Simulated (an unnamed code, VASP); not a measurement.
# AlPt3C in two plane-wave programs, part 2 of 2

Wanted: the spread between two codes on one cell, functional and k mesh. The cell is taken from a series of runs on this material, whose earlier steps may have relaxed, scaled, displaced or heated it; both programs get it as it stands.

VASP 6.6.1 and the unnamed code.

So far: The starting structure; VASP: zone-centre phonons, PBEsol.

### Step 3. The unnamed code: zone-centre phonons, PBEsol

Level of this step: the unnamed code beside VASP: Kohn-Sham DFT, plane waves, PBEsol (unnamed code).

The unnamed code runs on its PAW soft_1 files.

The same cell, functional, mesh and smearing now go to the unnamed code, which takes its cutoff from its data sets.

The input, input.yaml:

```yaml
crystal:
  lattice:
    - [4.1736711869, 0.0, 0.0]
    - [0.0, 4.1736711869, 0.0]
    - [0.0, 0.0, 4.1736711869]
  atoms:
    - { symbol: Al, position: [0.0, 0.0, 0.0] }
    - { symbol: Pt, position: [0.0, 0.5, 0.5] }
    - { symbol: Pt, position: [0.5, 0.0, 0.5] }
    - { symbol: Pt, position: [0.5, 0.5, 0.0] }
    - { symbol: C, position: [0.5, 0.5, 0.5] }
kpoints:
  mp_grid: { grid: [8, 8, 8] }
hamiltonian:
  xc: pbesol
  pseudopotentials: { kind: paw, paw: { folder: soft_1 }, xc_functional: pbe }
scf:
  occupations: { method: methfessel_paxton, width: 0.2 }
output:
  eigenvalues: true
phonons:
  method: dfpt
  qmesh: [4, 4, 4]
  temperatures: { t_max: 1000, t_step: 50 }
  qpath:
    path:
      - [[0.0, 0.0, 0.0], [0.0, 0.5, 0.0], [0.5, 0.5, 0.0], [0.0, 0.0, 0.0], [0.5, 0.5, 0.5], [0.0, 0.5, 0.0]]
      - [[0.5, 0.5, 0.5], [0.5, 0.5, 0.0]]
    npoints: 10
```

Launch:

```sh
$ dft run input.yaml --threads 4 --pin off --max-ram 10240MiB --backend cpu --events-out ev --progress --plain --runs-dir out
```

Numbers of over 12 decimals in the logs are rounded to 6 here.

Log:

```text
Engine: dft, x86_64-unknown-linux-gnu
Pseudopotentials: kind: paw
Pseudopotential: Al, paw, valence charge 3, recommended cutoff 420 eV (normal), soft_1/Al.paw
Pseudopotential: Pt, paw, valence charge 18, recommended cutoff 420 eV (normal), soft_1/Pt.paw
Pseudopotential: C, paw, valence charge 4, recommended cutoff 420 eV (normal), soft_1/C.paw
Functional definition: PBEsol
  exchange = pbesol_x
  correlation = pbesol_c
Crystal: 5 atoms, lattice volume = 72.703 Å³
Basis set: ecut = 420 eV, 1365 PW (Γ), exchange–correlation on 60×60×60 points (8 copies of the dense FFT grid, shifted against one another)
Bands: 37, of which v1, the nominal top of the filled ones, is band 31 counted from 1 (30 counted from 0)
Symmetry: 48 space group operations
k-points: 35 of 512
Non-local potential: Al, projectors of the file, l = 0: 2, l = 1: 2, l = 2: 1
Non-local potential: Pt, projectors of the file, l = 0: 3, l = 1: 2, l = 2: 2, l = 3: 1
Non-local potential: C, projectors of the file, l = 0: 2, l = 1: 2, l = 2: 1
PAW form: soft (Blöchl's): semilocal exchange-correlation on the pseudo side does not see the compensation charge
PAW frozen core: Al, regenerated for the run's functional, and the local potential with it (the file was generated under x = pbe(κ = 0.804, μ = 0.219515), c = pbe(β = 0.066725))
PAW frozen core: Pt, regenerated for the run's functional, and the local potential with it (the file was generated under x = pbe(κ = 0.804, μ = 0.219515), c = pbe(β = 0.066725))
PAW frozen core: C, regenerated for the run's functional, and the local potential with it (the file was generated under x = pbe(κ = 0.804, μ = 0.219515), c = pbe(β = 0.066725))
PAW one-centre angular grid: Al, 110 points (default); XC on 64 Gauss nodes
PAW one-centre angular grid: Pt, 590 points (default); XC on 64 Gauss nodes
PAW one-centre angular grid: C, 110 points (default); XC on 64 Gauss nodes
Initial density: superposition of atomic densities (chi_scale 0.1, normalization cell, long waves kept (reshape's long-wave potential 0.00 eV rms))
Initial wavefunctions: pseudopotential atomic-orbital guess
Functional: x = pbesol(κ = 0.804, μ = 0.123457), c = pbesol(β = 0.046)
SCF iter   1: F=—  HF=-37928.301101 eV  |F-HF|=—  |Δ(HF+E_count)|=         —  Δρ=9.61e-2  dr2=7.69e0  ethr=3.10e-3  ⟨swp⟩=5.0  Hψ=4289  notcnv=0
preconditioner: auto → Kerker (q_TF=auto, 2.650 Å⁻¹)  [metal: Δε(μ)=0.010 eV  Ē_g=7.701 eV  σ=0.200 eV  W_gap=0.04  n_scr=26 (ndim 8)  ℏωp=26.5 eV  f_vac=0.000  D(μ)=3.82/eV (n_scr^D=32)]
SCF iter   2: F=—  HF=-37926.895404 eV  |F-HF|=—  |Δ(HF+E_count)|=    1.41e0  S|Δr|=    0.00e0  Δρ=4.80e-2  dr2=1.93e0  ethr=3.10e-3  ⟨swp⟩=2.1  Hψ=2193  notcnv=0  defer=30
SCF iter   3: F=—  HF=-37926.413892 eV  |F-HF|=—  |Δ(HF+E_count)|=   4.82e-1  S|Δr|=    0.00e0  Δρ=7.26e-3  dr2=3.21e-2  ethr=3.10e-3  ⟨swp⟩=2.0  Hψ=2094  notcnv=0  defer=30
SCF iter   4: F=—  HF=-37926.406643 eV  |F-HF|=—  |Δ(HF+E_count)|=   7.25e-3  S|Δr|=    0.00e0  Δρ=1.30e-3  dr2=1.35e-3  ethr=5.26e-5  ⟨swp⟩=1.1  Hψ=1609  notcnv=0  defer=28
SCF iter   5: F=—  HF=-37926.406338 eV  |F-HF|=—  |Δ(HF+E_count)|=   3.05e-4  S|Δr|=    0.00e0  Δρ=3.62e-4  dr2=1.26e-4  ethr=2.21e-6  ⟨swp⟩=2.1  Hψ=1636  notcnv=0  defer=28
SCF iter   6: F=—  HF=-37926.406290 eV  |F-HF|=—  |Δ(HF+E_count)|=   4.76e-5  S|Δr|=    0.00e0  Δρ=6.29e-5  dr2=3.21e-6  ethr=2.06e-7  ⟨swp⟩=2.0  Hψ=1618  notcnv=0  defer=28
SCF iter   7: F=—  HF=-37926.406286 eV  |F-HF|=—  |Δ(HF+E_count)|=   4.65e-6  S|Δr|=    0.00e0  Δρ=1.20e-5  dr2=9.80e-8  ethr=5.27e-9  ⟨swp⟩=2.0  Hψ=1786  notcnv=0  defer=28
SCF iter   8: F=—  HF=-37926.406286 eV  |F-HF|=—  |Δ(HF+E_count)|=   9.53e-9  S|Δr|=    0.00e0  Δρ=2.10e-6  dr2=2.83e-9  ethr=1.61e-10  ⟨swp⟩=2.1  Hψ=1834  notcnv=0  defer=28
SCF iter   9: F=—  HF=-37926.406286 eV  |F-HF|=—  |Δ(HF+E_count)|=  8.73e-11  S|Δr|=    0.00e0  Δρ=3.69e-7  dr2=1.60e-10  ethr=4.63e-12  ⟨swp⟩=2.4  Hψ=2051  notcnv=0  defer=28
SCF iter  10: F=-37926.406286 eV  HF=-37926.406286 eV  |F-HF|=1.46e-11  |Δ(HF+E_count)|=  2.91e-11  S|Δr|=    0.00e0  Δρ=7.34e-8  dr2=9.69e-12  ethr=1.00e-12  ⟨swp⟩=9.4  Hψ=5968  notcnv=0
SCF 1 converged in 10 iterations: F = -37926.406286 eV  dr2 = 9.69e-12
  greatest PAW one-centre occupation: 1.000 electrons in one spin orbital (limit 2), on the Pt atom at site 3 (counted from 0), in its partial waves of l = 0
phonons: the bands overlap, so this run is a metal and interpolates without the dipole-dipole term. If the crystal is really an insulator or semiconductor, its LO-TO splitting is missing
NSCF: frozen V_eff on 35 k-points
NSCF: frozen V_eff on 125 k-points
DFPT response loops at q = (0, 0, 0) (fractional): preconditioner auto → Kerker (q_TF=auto, 2.650 Å⁻¹) (partly filled bands, converged f_vac=0.000); β = 1.00, the filter's whole step (`scf.mixing.beta` (0.50) is not read by the response loops under this deck's `scf.mixing.preconditioner`; to damp them name `kerker` or `kerker_dos`, under which they read `scf.mixing.beta`, and type it under 1.00, their step now; both keys bind the ground state too); Broyden in place of MSR1
NSCF: frozen V_eff on 400 k-points
DFPT response loops at q = (0, 0, 0.25) (fractional): mixed as the last ones told, above
NSCF: frozen V_eff on 250 k-points
[...]
DFPT response loops at q = (0.25, 0.25, -0.5) (fractional): mixed as the last ones told, above
NSCF: frozen V_eff on 400 k-points
DFPT response loops at q = (0.25, -0.5, -0.5) (fractional): mixed as the last ones told, above
NSCF: frozen V_eff on 250 k-points
DFPT response loops at q = (-0.5, -0.5, -0.5) (fractional): mixed as the last ones told, above
SCF converged after 10 iterations
Stability not checked: this state was not tested for a lower state beside it, because cold or Methfessel-Paxton smearing, or corrected tetrahedra, fill the levels in a way that the test cannot read (fill_not_monotonic; see scf.lower_state_search)
Free energy (F): -37926.406286 eV
Harris-Foulkes:  -37926.406286 eV  (|F-HF|=1.46e-11)
Internal energy: -37926.402706 eV  (E = F + TS)
E sigma→0 (E₀):  -37926.405391 eV
Entropy (-TS):   -0.003580 eV (-0.716 meV/atom)
Fermi energy:    17.580017 eV
--- Per-component energies (eV) ---
  E_band       = -650.737547
  E_kinetic    = 1899.984006
  E_local      = -6368.162178  (includes V_loc(G=0)·N_el)
  E_nonlocal   = 654.474377
  E_hartree    = 2515.673772
  E_xc         = -775.668086
  E_vxc        = -898.032953  (∫ρ·V_xc dr)
  E_paw        = -28590.024372  (= ΣΔE_a)
  E_vpaw       = -970.351726  (= ΣTr[D̂ρ^β])
  E_aug_tail   = 0.003538  (compensation charges beyond the density's cutoff)
  E_ewald      = -7263.585095
  E_core_change = 0.901333  (= ΣΔE_core)
  E_smearing   = -0.003580  (= −TS)
  E_closure    = -0.000000  (closes the sum)
  Σ components = -37926.406286   (vs F -37926.406286, Δ=0.00e0)
--- Band table (eV; the first three rows and the last of 35) ---
  k-point 0: bands = [... 27 lower, 16.6645, 16.6825, 16.6825, 16.6825, 18.7862, 18.7862, 18.7862, 20.1037, ... 2 higher]
  k-point 1: bands = [... 27 lower, 16.5331, 16.6828, 16.7762, 16.7762, 18.5225, 19.0326, 19.0326, 20.4563, ... 2 higher]
  k-point 2: bands = [... 27 lower, 16.1538, 16.6836, 17.0073, 17.0073, 18.5745, 19.7086, 19.7086, 20.5892, ... 2 higher]
  k-point 34: bands = [... 27 lower, 15.2494, 16.4811, 16.4811, 16.4811, 18.5725, 18.5725, 18.5725, 18.8656, ... 2 higher]
--- Phonons (Γ-DFPT): 4 representative perturbations + reference (Σ response iterations 14) ---
  ASR residual: 3.983e-5 → 0.000e0 eV/Å²; symmetrization residual: 3.461e-6 eV/Å²
  ASR residual per site (eV/Å²): 3.63e-6 3.98e-5 3.98e-5 3.98e-5 2.07e-5
  Γ frequencies (cm⁻¹): -93.18 -93.18 -93.18 -88.15 -88.15 -88.15 0.00 0.00 0.00 61.70 61.70 61.70 392.02 392.02 392.02
--- Phonons (arbitrary-q DFPT): 10 irreducible q on the 4×4×4 mesh ---
  q = [0.0000, 0.0000, 0.0000] (star 1, of the zone-centre solve; hermiticity 5.34e-7, symmetrization 1.13e-12): -93.18 -93.18 -93.18 -88.15 -88.15 -88.15 -0.00 -0.00 0.00 61.70 61.70 61.70 392.02 392.02 392.02
  q = [0.0000, 0.0000, 0.2500] (star 6, 9 solved perturbations in 1560 linear systems a pass and spin channel, the states on 200 of 512 k-point pairs; hermiticity 5.60e-7, symmetrization 7.42e-13): -93.84 -93.84 -93.36 -75.60 -75.60 -55.27 14.45 14.45 67.81 67.81 107.53 110.74 383.05 383.05 538.71
  q = [0.0000, 0.0000, -0.5000] (star 3, 9 solved perturbations in 975 linear systems a pass and spin channel, the states on 125 of 512 k-point pairs; hermiticity 3.88e-7, symmetrization 1.11e-12): -95.43 -95.43 -95.21 -70.93 -70.93 -49.42 38.88 38.88 64.80 64.80 132.74 153.77 366.20 366.20 645.38
  q = [0.0000, 0.2500, 0.2500] (star 12, 9 solved perturbations in 2460 linear systems a pass and spin channel, the states on 320 of 512 k-point pairs; hermiticity 5.73e-7, symmetrization 3.60e-13): -105.25 -100.10 -91.77 -80.06 -72.92 -72.45 32.64 57.84 74.72 99.98 117.07 137.96 373.26 526.96 544.02
  q = [0.0000, 0.2500, -0.5000] (star 12, 15 solved perturbations on 200 of 512 k-point pairs; hermiticity 5.07e-7, symmetrization 4.19e-14): -105.58 -105.57 -102.15 -88.90 -71.14 -66.80 43.49 83.20 85.97 87.48 131.31 158.68 369.54 531.55 641.90
  q = [0.0000, -0.5000, -0.5000] (star 3, 9 solved perturbations in 975 linear systems a pass and spin channel, the states on 125 of 512 k-point pairs; hermiticity 4.38e-7, symmetrization 4.13e-13): -119.47 -119.47 -109.40 -109.40 -78.51 -33.28 40.83 91.95 95.62 99.90 99.90 173.62 378.24 643.79 643.79
  q = [0.2500, 0.2500, 0.2500] (star 8, 4 solved perturbations in 1376 linear systems a pass and spin channel, the states on 512 of 512 k-point pairs; hermiticity 3.98e-7, symmetrization 9.25e-13): -110.58 -98.30 -93.57 -93.57 -81.37 -81.37 61.59 61.59 94.25 94.25 122.57 159.22 520.99 542.97 542.97
  q = [0.2500, 0.2500, -0.5000] (star 12, 9 solved perturbations in 2460 linear systems a pass and spin channel, the states on 320 of 512 k-point pairs; hermiticity 4.83e-7, symmetrization 6.42e-13): -101.93 -101.15 -101.08 -98.56 -86.14 -71.07 67.10 84.94 87.62 100.63 112.34 176.95 532.28 543.20 639.60
  q = [0.2500, -0.5000, -0.5000] (star 6, 9 solved perturbations in 1560 linear systems a pass and spin channel, the states on 200 of 512 k-point pairs; hermiticity 4.97e-7, symmetrization 2.13e-13): -102.38 -102.38 -95.07 -95.07 -81.94 -71.49 81.66 82.72 86.78 86.78 90.71 192.77 540.29 638.09 638.09
  q = [-0.5000, -0.5000, -0.5000] (star 1, 4 solved perturbations in 350 linear systems a pass and spin channel, the states on 125 of 512 k-point pairs; hermiticity 4.92e-7, symmetrization 3.24e-12): -84.09 -84.09 -84.09 -64.24 -64.24 -64.24 63.95 63.95 63.95 85.22 85.22 209.12 635.36 635.36 635.36
  sum rule: each row above includes the acoustic sum rule's correction from the zone centre's row sums; it moved no ω² by more than (0.68 cm⁻¹)²
  mesh force constants: q→R imaginary residual 6.69e-19; ASR residual 3.983e-5 → 0.000e0 eV/Å²; symmetrization residual 1.066e-14 eV/Å²
  interpolated dispersion: 62 rows × 15 modes
  density of states and harmonic sums: on the 16×16×16 q-mesh, interpolated from the force constants of a 4×4×4 supercell (no non-analytic term)
  largest difference from the sums on the solved wave vectors: F 8.24e-3 eV, S 1.19e-5 and C_V 2.47e-6 eV/K
  zero-point energy: 0.132070 eV/cell   skipped modes (ω ≤ 0): 1000, of them read as no rigid motion or as one in doubt: 997 (6.018e0 modes/cell left out, lowest -119.47 cm⁻¹)   left out of the sums: 4.01e-1 of the cell's modes: C_V's classical limit lies that fraction below 3 k_B per atom; for a crystal, a wire or a layer, F and S can be off by more, and a phonons.interpolated_qmesh denser along its periods is the remedy for the sampling
```

Run time: 14 min. Hardware: 4 threads of Intel Xeon Platinum 8488C (Sapphire Rapids), shared host; peak memory 3.1 GiB.

### Step 4. Comparison

Known differences besides the potentials themselves: VASP's run holds the zone centre alone; the data sets hold 61 valence electrons in the unnamed code (on its PAW soft_1 files) and 37 in VASP; the cutoff is 420 eV in the unnamed code and 600 eV in VASP; the unnamed code makes its cores anew for this functional, VASP keeps those of its PBE data sets. Total energies have different zeros and are not compared.

Compared:

```
                                                   quantity  unnamed  VASP  difference
optical mode 1 to 3 (imaginary, printed as negative) (cm⁻¹)   -93.2  -93.7        +0.5
optical mode 4 to 6 (imaginary, printed as negative) (cm⁻¹)   -88.2  -86.5        -1.6
                                 optical mode 7 to 9 (cm⁻¹)    61.7   62.3     -0.89 %
                               optical mode 10 to 12 (cm⁻¹)   392.0  408.6     -4.06 %
```

Modes are paired by rising frequency, not by their patterns, so a pair may set unlike modes beside each other; they are those without the splitting of longitudinal modes.

### Step 5. Summary of results

- r.m.s. difference of the optical zone-centre modes, each program's sorted by frequency (zone-centre phonons, PBEsol): 8.3 cm⁻¹
- difference in optical mode 10 to 12 (zone-centre phonons, PBEsol): -4.1 %

What this shows: The r.m.s. difference of the optical zone-centre modes, each program's sorted by frequency is 8.3 cm⁻¹ (zone-centre phonons, PBEsol). The data sets hold unlike numbers of valence electrons (61 in the unnamed code and 37 in VASP), so part of the differences may come from the potentials. Among the rows given in per cent, the largest difference of the zone-centre phonons, PBEsol pair is in optical mode 10 to 12, -4.1 %. How closely two codes agree says nothing of how well the functional describes the real material.

[Lines on the potential files, build, host, timing and source positions are cut from VASP's logs without a mark.]

[Logs are printed without paths, hosts, clocks, repeated set-up lines and the standing remarks that a program may print on its own settings, such as how far it seeks lower states.]

[Hosts, paths, dates, database ids (printed as entryN), source tags and the programs' standing remarks are cut or masked in the printed files.]

[VASP runs that did not converge can be left out without a line of their own.]
